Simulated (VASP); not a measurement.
# Al3BAs4 (Pm) in VASP: relaxation of cell and atoms with r2SCAN

Aim: the relaxation of cell and atoms of Al3BAs4 with r2SCAN.

All numbers are computed with VASP 6.6.1; they aren't measurements. Logs are shortened: lines on timing, memory, paths and dates and some standing lists are left out, and cuts for length are marked.

## 1. The cell of the first run

The structure is monoclinic, space group Pm (No. 6). The conventional cell has a = 6.362 Å, b = 3.830 Å, c = 6.723 Å, α = 90.00°, β = 90.01°, γ = 90.00°. Al (site symmetry m) has 4 As at 2.43 to 2.54 Å within 3.2 Å. Al (site symmetry m) has 4 As at 2.40 to 2.49 Å within 3.2 Å. Within 3.2 Å of Al (site symmetry m) lie 4 As at 2.39 to 2.45 Å. B (site symmetry m) has 4 As at 2.11 to 2.26 Å within 2.8 Å. As (site symmetry m) has 1 B at 2.12 Å and 3 Al at 2.41 to 2.42 Å within 2.8 Å. Within 3.2 Å of As (site symmetry m) lie 4 Al at 2.39 to 2.43 Å. As (site symmetry m) has 2 B at 2.26 Å and 2 Al at 2.49 to 2.54 Å within 3.0 Å. As (site symmetry m) has 1 B at 2.11 Å and 3 Al at 2.45 Å within 2.8 Å.

## 2. Relaxation of cell and atoms, r2SCAN

Contents of POSCAR:

```
Al3BAs4
1.0
    6.3619108285      0.0000000000      0.0013608687
    0.0000000000      3.8303099204      0.0000000000
   -0.0027753487      0.0000000000      6.7231197583
Al B As
3 1 4
Direct
    0.4949433346      0.5000000000      0.1696634605
   -0.0004126247      0.5000000000      0.8208512992
   -0.0037089030      0.0000000000      0.3433782804
    0.4960991605      0.0000000000      0.6631109835
    0.1635300170      0.0000000000      0.6658695674
    0.1126412233      0.5000000000      0.1612699801
    0.6080993484      0.5000000000      0.8074076600
    0.6124074438      0.0000000000      0.3684497689
```

Contents of INCAR.step1:

```
PREC = Accurate
ENCUT = 600
ISMEAR = 0
SIGMA = 0.02
LREAL = False
LASPH = True
NELM = 60
GGA = PE
ALGO = Normal
EDIFF = 1E-4
LWAVE = True
LCHARG = False
KPAR = 4
```

Contents of INCAR.step2:

```
PREC = Accurate
ENCUT = 600
EDIFF = 1E-6
ISMEAR = 0
SIGMA = 0.02
LREAL = False
LASPH = True
NELM = 60
ALGO = Normal
ISIF = 3
LWAVE = False
LCHARG = False
METAGGA = R2SCAN
LMIXTAU = True
IBRION = 2
NSW = 80
EDIFFG = -0.01
ISTART = 1
KPAR = 4
```

Contents of KPOINTS:

```
Automatic mesh
0
Gamma
  4 8 4
```

Potentials or basis: VASP PAW PBE potentials, release 64 (Al, B, As).

Command:

```sh
> cat potpaw_PBE.64/Al/POTCAR potpaw_PBE.64/B/POTCAR potpaw_PBE.64/As/POTCAR > POTCAR
> cp INCAR.step1 INCAR
> mpirun -np 4 vasp_std > vasp.out
> cp INCAR.step2 INCAR
> mpirun -np 4 vasp_std > vasp.out
```

OUTCAR:

```text
PREC = Accurate
   ENCUT = 600
   EDIFF = 1E-6
   ISMEAR = 0
   LREAL = False
   LASPH = True
   NELM = 60
   ISIF = 3
   METAGGA = R2SCAN
   IBRION = 2
   NSW = 80
   EDIFFG = -0.01
   ISTART = 1

 ion  position               nearest neighbor table
   1  0.495  0.500  0.170-   6 2.43   8 2.45   8 2.45   7 2.54
   2  1.000  0.500  0.821-   6 2.40   5 2.42   5 2.42   7 2.49
   3  0.996  0.000  0.343-   6 2.39   6 2.39   5 2.41   8 2.45
   4  0.496  0.000  0.663-   8 2.11   5 2.12   7 2.26   7 2.26
   5  0.164  0.000  0.666-   4 2.12   3 2.41   2 2.42   2 2.42
   6  0.113  0.500  0.161-   3 2.39   3 2.39   2 2.40   1 2.43
   7  0.608  0.500  0.807-   4 2.26   4 2.26   2 2.49   1 2.54
   8  0.612  0.000  0.368-   4 2.11   3 2.45   1 2.45   1 2.45

  LATTYP: Found a simple monoclinic cell.
 ALAT       =     6.3619109741
 B/A-ratio  =     0.6020690852
 C/A-ratio  =     1.0567768645
 COS(beta)  =    -0.0001988979

  Lattice vectors:

 A1 = (   6.3619108285,   0.0000000000,   0.0013608687)
 A2 = (   0.0000000000,   3.8303099204,   0.0000000000)
 A3 = (  -0.0027753487,   0.0000000000,   6.7231197583)

Analysis of symmetry for initial positions (statically):
=====================================================================
 Subroutine PRICEL returns:
 Original cell was already a primitive cell.

 Routine SETGRP: Setting up the symmetry group for a
 simple monoclinic supercell.

 Subroutine GETGRP returns: Found  2 space group operations
 (whereof  2 operations were pure point group operations)
 out of a pool of  4 trial point group operations.

The static configuration has the point symmetry C_1h.

Analysis of symmetry for dynamics (positions and initial velocities):
=====================================================================
 Subroutine PRICEL returns:
 Original cell was already a primitive cell.

 Routine SETGRP: Setting up the symmetry group for a
 simple monoclinic supercell.

 Subroutine GETGRP returns: Found  2 space group operations
 (whereof  2 operations were pure point group operations)
 out of a pool of  4 trial point group operations.

The dynamic configuration has the point symmetry C_1h.

 Subroutine INISYM returns: Found  2 space group operations
 (whereof  2 operations are pure point group operations),
 and found     1 'primitive' translations

[... 108 lines left out ...]
   EDIFFG = -.1E-01   stopping-criterion for IOM
   NSW    =     80    number of steps for IOM
   IBRION =      2    ionic relax: 0-MD 1-quasi-New 2-CG
   NFREE  =      1    steps in history (QN), initial steepest desc. (CG)
   ISIF   =      3    stress and relaxation
   ISYM   =      2    0-nonsym 1-usesym 2-fastsym
   POTIM  = 0.5000    time-step for ionic-motion
   TEBEG  =    0.0;   TEEND  =   0.0 temperature during run
   PSTRESS=    0.0 pullay stress
   NELECT =      32.0000    total number of electrons
   NUPDOWN=      -1.0000    fix difference up-down
   EMIN   =  10.00;   EMAX   =-10.00  energy-range for DOS
   EFERMI =   0.00;   METHOD = LEGACY
   ISMEAR =     0;   SIGMA  =   0.02  broadening in eV -4-tet -1-fermi 0-gaus
   EFERMI_NEDOS =   21; number of points for ismear=-14 and -15
   IALGO  =     38    algorithm
   IMIX   =      4    mixing-type and parameters
     AMIX     =   0.40;   BMIX     =  1.00
     AMIX_MAG =   1.60;   BMIX_MAG =  1.00
  volume/ion in A,a.u.               =      20.48       138.20
  Fermi-wavevector in a.u.,A,eV,Ry     =   0.949862  1.794980 12.275701  0.902239
  Thomas-Fermi vector in A             =   2.078185
   LORBIT       =      0    0 simple, 1 ext, 2 COOP (PROOUT), +10 PAW based schemes
   METAGGA = R2SCAN    functional components
   LHFCALC =     F    Hartree Fock is set to
   AEXX    =    0.0000 exact exchange contribution
   IVDW    =     0    specifies the selected vdW correction
   LEPSILON=     F    determine dielectric tensor
   LRPA    =     F    only Hartree local field effects (RPA)
 conjugate gradient relaxation of ions
 non-spin polarized calculation
 Gauss-broadening in eV      SIGMA  =   0.02
  energy-cutoff  :      600.00
  volume of cell :      163.83
 maximum number of plane-waves:      5504
 NGX is ok and might be reduce to    54
   NGX = 25   NGY = 15   NGZ = 27

--------------------------------------- Ionic step        1  -------------------------------------------

 number of electron      32.0000001 magnetization

 Free energy of the ion-electron system (eV)
  ---------------------------------------------------
  ext. energy  EPLUGINS =         0.00000000
  ---------------------------------------------------
  free energy    TOTEN  =       -89.13527625 eV

  energy without entropy =      -89.13527625  energy(sigma->0) =      -89.13527625

------------------------ aborting loop because EDIFF is reached ----------------------------------------

  FORCE on cell =-STRESS in cart. coord.  units (eV):
  Direction    XX          YY          ZZ          XY          YZ          ZX
  --------------------------------------------------------------------------------------
  -------------------------------------------------------------------------------------
  Total        0.0893642     -0.0304961      0.0627990      0.0000000      0.0000000      0.0033055
  in kB        0.8739405     -0.2982376      0.6141451      0.0000000      0.0000000      0.0323263
  external PRESSURE =       0.3966160 kB  Pullay stress =       0.0000000 kB
[... 113 lines left out ...]
--------------------------------------- Ionic step        4  -------------------------------------------

 number of electron      32.0000001 magnetization

 Free energy of the ion-electron system (eV)
  ---------------------------------------------------
  ext. energy  EPLUGINS =         0.00000000
  ---------------------------------------------------
  free energy    TOTEN  =       -89.13543146 eV

  energy without entropy =      -89.13543146  energy(sigma->0) =      -89.13543146

 E-fermi :   4.5704     XC(G=0):  -9.7471

 val. band max:        4.4678450521   @ k =   0.0000   0.0000   0.0000
 cond. band min:       5.3344263058   @ k =   0.0000   0.0000   0.0000
 fundamental gap:      0.8665812537
 Fermi energy:         4.5704030762

 k-point     1 :       0.0000    0.0000    0.0000
  band No.  band energies     occupation
      1      -9.0951      2.00000
      2      -7.2862      2.00000
      3      -7.1357      2.00000
      4      -6.4748      2.00000
      5      -2.7732      2.00000
      6      -2.0013      2.00000
[... 565 lines left out ...]
     20       8.3815      0.00000
     21       8.6166      0.00000

 [... further k-points ...]
[... 5 lines left out ...]
  --------------------------------------------------------------------------------------
  -------------------------------------------------------------------------------------
  Total        0.0027683      0.0050624      0.0081105      0.0000000      0.0000000      0.0011878
  in kB        0.0270667      0.0494963      0.0792988      0.0000000      0.0000000      0.0116136
  external PRESSURE =       0.0519539 kB  Pullay stress =       0.0000000 kB
[... 23 lines left out ...]
  FREE ENERGIE OF THE ION-ELECTRON SYSTEM (eV)
  ---------------------------------------------------
  free  energy   TOTEN  =       -89.1354314647 eV

  energy  without entropy=      -89.1354314647  energy(sigma->0) =      -89.13543146

 reached required accuracy - stopping structural energy minimisation
```

OUTCAR.step1:

```text
PREC = Accurate
   ENCUT = 600
   ISMEAR = 0
   LREAL = False
   LASPH = True
[... 823 lines left out ...]
      1.03852      0.00000      4.47694         0.136044      0.000000      0.011311
      0.71617      1.91515      1.08439        -0.016220      0.000000     -0.026707
      3.86643      1.91515      5.42913        -0.084887      0.000000     -0.093233
      3.89506      0.00000      2.47797        -0.033086      0.000000      0.097356
 -----------------------------------------------------------------------------------
    total drift:                                0.000811      0.000000     -0.000509

  FREE ENERGIE OF THE ION-ELECTRON SYSTEM (eV)
  ---------------------------------------------------
  free  energy   TOTEN  =       -38.4358201404 eV

  energy  without entropy=      -38.4358201404  energy(sigma->0) =      -38.43582014
```

It took 11 min on 4 MPI ranks of Oxide Virtual Turin-like, shared host; peak memory 0.45 GiB.

What came out:

```
Free energy                           : -89.1354 eV
Relaxed volume                        : 20.48 Å³/atom
Relaxed cell                          : a = 6.365 Å, b = 3.828 Å, c = 6.725 Å, α = 90.00°, β = 90.01°, γ = 90.00°
Space group after relaxing (to 0.1 Å) : Pm (No. 6)
Energy gained by relaxing             : 0.0 meV/atom
Ionic steps                           : 4
Pressure after relaxing               : 0.0 GPa
Largest force after relaxing          : 0.006 eV/Å
Band gap on the k mesh                : 0.87 eV
```

Forces in eV/Å, atoms in the order of the input:
```
Al  -0.001  0.000 -0.001
Al   0.001  0.000  0.003
Al  -0.001  0.000 -0.002
B    0.003  0.000 -0.001
As   0.004  0.000  0.002
As   0.002  0.000 -0.002
As  -0.003  0.000 -0.003
As  -0.005  0.000  0.004
```

The path:
```
step  energy change (eV)  largest force (eV/Å)  pressure (GPa)  volume (Å³)
   1              0.0000                0.0314            0.04       163.83
   2             -0.0001                0.0161           -0.03       163.95
   3             -0.0001                0.0139           -0.04       163.97
   4             -0.0002                0.0060            0.01       163.87
```

Final structure:
```
Al B As
1.0
     6.36503    0.00000    0.00147
     0.00000    3.82832    0.00000
    -0.00266    0.00000    6.72488
Al B As
3 1 4
Direct
  0.49487 0.50000 0.16925
  0.99945 0.50000 0.82086
  0.99627 0.00000 0.34348
  0.49606 0.00000 0.66343
  0.16342 0.00000 0.66579
  0.11266 0.50000 0.16123
  0.60832 0.50000 0.80766
  0.61254 0.00000 0.36830
```

Caveat: the PAW data sets were made with another functional, which shifts forces and pressure a little. A k mesh can miss the band edges.
